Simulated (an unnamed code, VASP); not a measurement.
# Cross-check of In3Sn5Te8 (Sn0.62In0.38Te, rock salt) between VASP and the unnamed code, part 2 of 2

Aim: how closely do two programs agree when they are given the same cell, functional and k mesh? The cell is invented: As first built, before any earlier steps moved the atoms or strained the cell (in the runner's words): 1x2x2 conventional cells of the SnTe type (32 atoms: 6 In, 10 Sn, 16 Te); Sn/In share their sites, the best of 600 random draws by like-pair counts in two shells; start lattice by linear mixing of the end members' cells; atoms moved at random by 0.02 A. It may not be a known or stable phase. Of the first pair: The structure shown is the start of the unnamed-code relaxation below; VASP solves that cell, so the two are compared at the walk's first step.

VASP 6.6.1 and the unnamed code.

So far: Set-up; the unnamed code: relaxation, PBE.

## Step 3: VASP: single point, PBE, start cell, pair 1

Level of this step: PBE; plane waves and PAW (In_d, Sn_d, Te); invented cell (VASP).

The same cell, functional, mesh and smearing now go to VASP, with its own data sets.

Lines of VASP's logs that name or quote its potential files are left out.

Contents of INCAR:

```
SYSTEM = In3Sn5Te8
PREC = Accurate
ENCUT = 400
EDIFF = 1E-06
NELM = 120
ISMEAR = 1
SIGMA = 0.15
LREAL = Auto
ALGO = Normal
GGA = PE
NBANDS = 184
LORBIT = 11
LWAVE = .FALSE.
LCHARG = .FALSE.
ISIF = 2
ISYM = 0
LASPH = .TRUE.
GGA_COMPAT = .FALSE.
KPAR = 4
```

Contents of POSCAR:

```
In3Sn5Te8
1.0
    6.2478500000      0.0000000000      0.0000000000
    0.0000000000     12.4957100000      0.0000000000
    0.0000000000      0.0000000000     12.4957100000
In Sn Te
6 10 16
Direct
    0.4914650640      0.0009683323      0.2495976619
    0.4951943469      0.2511101810      0.9999191723
    0.0094432485      0.7464481810      0.2487093571
    0.0001600551      0.4993873898      0.5010439583
    0.5028449787      0.5007718649      0.7501134389
    0.4977872388      0.7502894994      0.5014280901
    0.0003841321      0.9966380462      0.0026969256
    0.9984234577      0.2514062826      0.2492135301
    0.0034731948      0.9994790212      0.5023884197
    0.0041934425      0.2489734477      0.7453438020
    0.5011163840      0.9984226587      0.7515779415
    0.5012124171      0.2494135987      0.4984910821
    0.9972870668      0.5023564087      0.0015525328
    0.4993237674      0.5005317825      0.2514783074
    0.4994198004      0.7471204117      0.0026729173
    0.9989836504      0.7490330681      0.7500494170
    0.4969549525      0.9982706065      0.0003681263
    0.4977552278      0.2507020409      0.2506620272
    0.0063701913      0.9995910597      0.2501578542
    0.9982954136      0.2519264612      0.0008002747
    0.5012764391      0.0030490464      0.5004917688
    0.5009243180      0.2479330906      0.7472324502
    0.9984074522      0.0001920659      0.7482808100
    0.9969989676      0.2512382250      0.4991232991
    0.4981873765      0.4994914255      0.9982786092
    0.5028289732      0.7523301997      0.2517023843
    0.0049937178      0.4968825301      0.2514863101
    0.9996558816      0.7522501723      0.9990068592
    0.5027009291      0.5029005955      0.5010439583
    0.5005561913      0.7498093346      0.7509217163
    0.9995598486      0.4982189888      0.7510897740
    0.0055218995      0.7507296504      0.5018282274
```

Contents of KPOINTS:

```
Points of the shifted mesh
16
Reciprocal
 0.1250000000  0.2500000000  0.2500000000 1
 0.1250000000  0.2500000000  0.7500000000 1
 0.1250000000  0.7500000000  0.2500000000 1
 0.1250000000  0.7500000000  0.7500000000 1
 0.3750000000  0.2500000000  0.2500000000 1
 0.3750000000  0.2500000000  0.7500000000 1
 0.3750000000  0.7500000000  0.2500000000 1
 0.3750000000  0.7500000000  0.7500000000 1
 0.6250000000  0.2500000000  0.2500000000 1
 0.6250000000  0.2500000000  0.7500000000 1
 0.6250000000  0.7500000000  0.2500000000 1
 0.6250000000  0.7500000000  0.7500000000 1
 0.8750000000  0.2500000000  0.2500000000 1
 0.8750000000  0.2500000000  0.7500000000 1
 0.8750000000  0.7500000000  0.2500000000 1
 0.8750000000  0.7500000000  0.7500000000 1
```

The projector-augmented-wave data sets are In_d, Sn_d and Te (PBE family, release 64).

Launch:

```bash
mpirun -np 4 vasp_std
```

Numbers of over 12 decimals in the logs are rounded to 6 here.

The program printed:

```text
[banner, memory and clock lines left out]
running    4 mpi-ranks, on    1 nodes
[...]
LDA part: xc-table for (Slater+PW92), standard interpolation
 POSCAR, INCAR and KPOINTS ok, starting setup
[...]
entering main loop
       N       E                     dE             d eps       ncg     rms          rms(c)
DAV:   1     0.350032048336E+04    0.35003E+04   -0.11130E+05  5888   0.169E+03
DAV:   2     0.575545289409E+03   -0.29248E+04   -0.28707E+04  5888   0.494E+02
DAV:   3    -0.450245019040E+02   -0.62057E+03   -0.59106E+03  6680   0.217E+02
DAV:   4    -0.109857359417E+03   -0.64833E+02   -0.62733E+02  6968   0.661E+01
[...]
DAV:  12    -0.112907683381E+03   -0.50360E-04   -0.21463E-04  7712   0.378E-02    0.571E-02
DAV:  13    -0.112907697733E+03   -0.14352E-04   -0.32055E-05  6304   0.217E-02    0.160E-02
DAV:  14    -0.112907698694E+03   -0.96101E-06   -0.68067E-06  6080   0.135E-02
   1 F= -.11290770E+03 E0= -.11289404E+03  d E =-.409650E-01
```

From OUTCAR (step 3):

```text
  Total       12.9528252     15.1069452     15.1308116      0.1670593     -0.0521300     -0.0065965
  in kB       21.2727001     24.8104572     24.8496535      0.2743651     -0.0856141     -0.0108335
  external PRESSURE =      23.6442703 kB  Pullay stress =       0.0000000 kB

 POSITION                                       TOTAL-FORCE (eV/Angst)
 -----------------------------------------------------------------------------------
      3.07060      0.01210      3.11890         0.200222     -0.057413      0.035323
      3.09390      3.13780     12.49470         0.047600     -0.107933     -0.058200
      0.05900      9.32740      3.10780        -0.101426      0.131980      0.171343
      0.00100      6.24020      6.26090         0.029796      0.147731      0.070882
      3.14170      6.25750      9.37320        -0.040567     -0.078413     -0.083681
      3.11010      9.37540      6.26570         0.099304     -0.006697     -0.054570
      0.00240     12.45370      0.03370        -0.039738      0.250665      0.062150
      6.23800      3.14150      3.11410         0.003138     -0.227808     -0.103662
      0.02170     12.48920      6.27770        -0.033601     -0.135633     -0.209609
      0.02620      3.11110      9.31360        -0.034389      0.118257      0.202247
      3.13090     12.47600      9.39150        -0.028345      0.068384     -0.007311
      3.13150      3.11660      6.22900        -0.040139      0.163992      0.061433
      6.23090      6.27730      0.01940         0.017413     -0.175647     -0.104399
      3.11970      6.25450      3.14240         0.056726      0.104504      0.058646
[...]
-----------------------------------------------------------------------------------
    total drift:                               -0.009403      0.027281      0.000389

  FREE ENERGIE OF THE ION-ELECTRON SYSTEM (eV)
  ---------------------------------------------------
  free  energy   TOTEN  =      -112.9076986945 eV

  energy  without entropy=     -112.8667337039  energy(sigma->0) =     -112.89404370

[... 3 further parts left out ...]
[key lines of the parts left out:]
E-fermi :   6.7259
```

The run ends at a pressure of 2.36 GPa, with forces up to 0.26 eV/Å.

## Step 4: Differences

Known differences besides the potentials themselves: the data sets hold 474 valence electrons in the unnamed code (on its default PAW (the set named soft_2) files) and 314 in VASP; the cutoff is 420 eV in the unnamed code and 400 eV in VASP (PREC = Accurate, projectors in real space). Total energies have different zeros and are not compared.

Forces on 10 of the 32 atoms, those with the largest forces and the largest differences (eV/Å; atoms numbered as in POSCAR):

| atom | unnamed code x, y, z | VASP x, y, z |
| --- | --- | --- |
| In3 | -0.101, 0.134, 0.171 | -0.101, 0.132, 0.171 |
| Sn7 | -0.039, 0.249, 0.063 | -0.040, 0.251, 0.062 |
| Sn8 | 0.003, -0.226, -0.104 | 0.003, -0.228, -0.104 |
| Sn9 | -0.034, -0.134, -0.207 | -0.034, -0.136, -0.210 |
| Sn10 | -0.035, 0.119, 0.199 | -0.034, 0.118, 0.202 |
| Te18 | 0.034, -0.079, -0.161 | 0.018, -0.071, -0.154 |
| Te19 | -0.256, -0.054, 0.034 | -0.246, -0.056, 0.036 |
| Te25 | 0.001, -0.082, 0.020 | -0.004, -0.084, 0.008 |
| Te27 | -0.080, 0.219, 0.041 | -0.078, 0.214, 0.039 |
| Te30 | -0.017, -0.033, 0.028 | -0.009, -0.038, 0.052 |

The forces differ by 4.8 meV/Å r.m.s., which is 4.9 % of the r.m.s. force of 0.099 eV/Å (both taken over all components).

## Step 5: unnamed code: relaxation, PBE

This run makes the geometry at which the two programs are then compared. The cell compared in this pair holds 1028.22 Å³, against 975.56 Å³ for the pair before.

The structure compared here is the end of the unnamed-code relaxation.

This is the run of step 2 again, met here at its other cell.

## Step 6: VASP: single point, PBE, relaxed cell, pair 2

The same cell, functional, mesh and smearing now go to VASP, with its own data sets.

INCAR: that of step 3 with these lines changed.

```diff
@@ -2,3 +2,3 @@
 PREC = Accurate
-ENCUT = 400
+ENCUT = 500
 EDIFF = 1E-06
```

Contents of POSCAR:

```
In3Sn5Te8
1.0
    6.3272060000     -0.0002210000      0.0000870000
   -0.0004430000     12.7472760000      0.0064980000
    0.0001750000      0.0064980000     12.7484370000
In Sn Te
6 10 16
Direct
    0.5000300000      0.9990300000      0.2515400000
    0.5004500000      0.2499300000      0.0000900000
    0.0006700000      0.7503100000      0.2500500000
    0.0001500000      0.4998100000      0.5007700000
    0.5004300000      0.5011200000      0.7492400000
    0.5004000000      0.7492200000      0.4996200000
    0.0002800000      0.9997800000      0.0019400000
    0.0003800000      0.2486300000      0.2496800000
    0.0003000000      0.9957100000      0.4985700000
    0.0003700000      0.2514400000      0.7500700000
    0.5002200000      0.0008900000      0.7513900000
    0.5002900000      0.2516300000      0.5002800000
    0.0004200000      0.4993400000      0.9992200000
    0.5003600000      0.5020500000      0.2523700000
    0.5006500000      0.7500200000      0.0021300000
    0.0005500000      0.7481100000      0.7459300000
    0.5003200000      0.0003100000      0.0005700000
    0.5002200000      0.2493100000      0.2493800000
    0.0001000000      0.9993800000      0.2509600000
    0.0003300000      0.2502100000      0.0003300000
    0.5003300000      0.0012800000      0.5014900000
    0.5002700000      0.2502000000      0.7505900000
    0.0002200000      0.0000700000      0.7503300000
    0.0001700000      0.2492100000      0.5000300000
    0.5004600000      0.4991400000      0.9996800000
    0.5006400000      0.7511300000      0.2503600000
    0.0006100000      0.5002500000      0.2506300000
    0.0006600000      0.7498000000      0.9994900000
    0.5004000000      0.5000200000      0.5014600000
    0.5004600000      0.7510700000      0.7517600000
    0.0002900000      0.5006100000      0.7497600000
    0.0002800000      0.7488500000      0.4990200000
```

KPOINTS is that of step 3.

Launch:

```bash
mpirun -np 4 vasp_std
```

The program printed:

```text
[... set-up lines as in an earlier step ...]
 entering main loop
       N       E                     dE             d eps       ncg     rms          rms(c)
DAV:   1     0.379452772204E+04    0.37945E+04   -0.12507E+05  5888   0.191E+03
DAV:   2     0.655438688755E+03   -0.31391E+04   -0.30853E+04  5888   0.551E+02
DAV:   3    -0.326129171533E+02   -0.68805E+03   -0.65620E+03  6640   0.233E+02
DAV:   4    -0.109795634089E+03   -0.77183E+02   -0.74595E+02  7024   0.715E+01
[...]
DAV:  12    -0.113394509970E+03   -0.45925E-04   -0.31429E-04  7536   0.425E-02    0.367E-02
DAV:  13    -0.113394511896E+03   -0.19262E-05   -0.34931E-05  6312   0.232E-02    0.180E-02
DAV:  14    -0.113394512096E+03   -0.19999E-06   -0.57826E-06  5592   0.111E-02
   1 F= -.11339451E+03 E0= -.11338283E+03  d E =-.350478E-01
```

Hardware: 4 MPI ranks of AMD EPYC 9R45 (Zen 5), shared host.

Parts of OUTCAR (step 6):

```text
  Total       -0.2785523     -0.2032811     -0.2178417     -0.0025164      0.1277782     -0.0001924
  in kB       -0.4340414     -0.3167535     -0.3394419     -0.0039211      0.1991045     -0.0002998
  external PRESSURE =      -0.3634123 kB  Pullay stress =       0.0000000 kB

 POSITION                                       TOTAL-FORCE (eV/Angst)
 -----------------------------------------------------------------------------------
      3.16339     12.73644      3.21328         0.001496      0.008042      0.004770
      3.16634      3.18582      0.00281        -0.003532      0.000687     -0.003874
      0.00395      9.56603      3.19262        -0.004983     -0.013806     -0.002606
      0.00082      6.37447      6.38728         0.003993      0.000759     -0.018971
      3.16623      6.39267      9.55494         0.002231     -0.005950      0.012316
      3.16589      9.55365      6.37429        -0.000848      0.014810      0.013749
      0.00133     12.74448      0.03123         0.002387     -0.011687     -0.001480
      0.00234      3.17098      3.18465         0.001896      0.004689      0.005756
      0.00154     12.69583      6.36246        -0.000048      0.009403     -0.000113
      0.00236      3.21005      9.56385         0.001845     -0.001766     -0.011385
      3.16513      0.01612      9.57910         0.000037      0.002008      0.007492
      3.16541      3.21074      6.37947         0.003766      0.004304      0.001782
      0.00261      6.37172     12.74174        -0.002225      0.010082      0.005037
      3.16570      6.40130      3.22063        -0.000400     -0.007269     -0.009152
[...]
-----------------------------------------------------------------------------------
    total drift:                               -0.018137      0.024713      0.053385

  FREE ENERGIE OF THE ION-ELECTRON SYSTEM (eV)
  ---------------------------------------------------
  free  energy   TOTEN  =      -113.3945120959 eV

  energy  without entropy=     -113.3594642814  energy(sigma->0) =     -113.38282949

[... 1 part as in an earlier step ...]

[... 2 further parts left out ...]
[key lines of the parts left out:]
E-fermi :   6.0678
```

The run ends at a pressure of -0.04 GPa, with forces up to 0.022 eV/Å.

## Step 7: Side by side

What differs besides the data sets and the points named for the pairs above, as far as they apply: the data sets hold 474 valence electrons in the unnamed code (on its default PAW (the set named soft_2) files) and 314 in VASP; the cutoff is 420 eV in the unnamed code and 500 eV in VASP (PREC = Accurate, projectors in real space); the unnamed code's pressure holds a Pulay correction, VASP's none. Total energies have different zeros and are not compared.

Both answers:

| quantity | unnamed code | VASP | difference |
| --- | --- | --- | --- |
| pressure (GPa) | 0.00 | -0.04 | +0.03 |

The largest component of a force difference here is 11 meV/Å.

## Step 8: Results

| Item | Value |
| --- | --- |
| r.m.s. force difference (single point, PBE, start cell, pair 1) | 4.8 meV/Å |
| difference in pressure (single point, PBE, relaxed cell, pair 2) | 0.032 GPa |

What this shows: The r.m.s. force difference is 4.8 meV/Å (single point, PBE, start cell, pair 1), within the 12 meV/Å picked in this series as the mark of a large difference. The data sets hold unlike numbers of valence electrons (474 in the unnamed code and 314 in VASP), so part of the differences may come from the potentials. How closely two codes agree says nothing of how well the functional describes the real material.

[Lines on the potential files, build, host, timing and source positions are cut from VASP's logs without a mark.]

[Logs are printed without paths, hosts, clocks, repeated set-up lines and the standing remarks that a program may print on its own settings, such as how far it seeks lower states.]

[Hosts, paths, dates, database ids (printed as entryN), source tags and the programs' standing remarks are cut or masked in the printed files.]

[VASP runs that did not converge can be left out without a line of their own.]
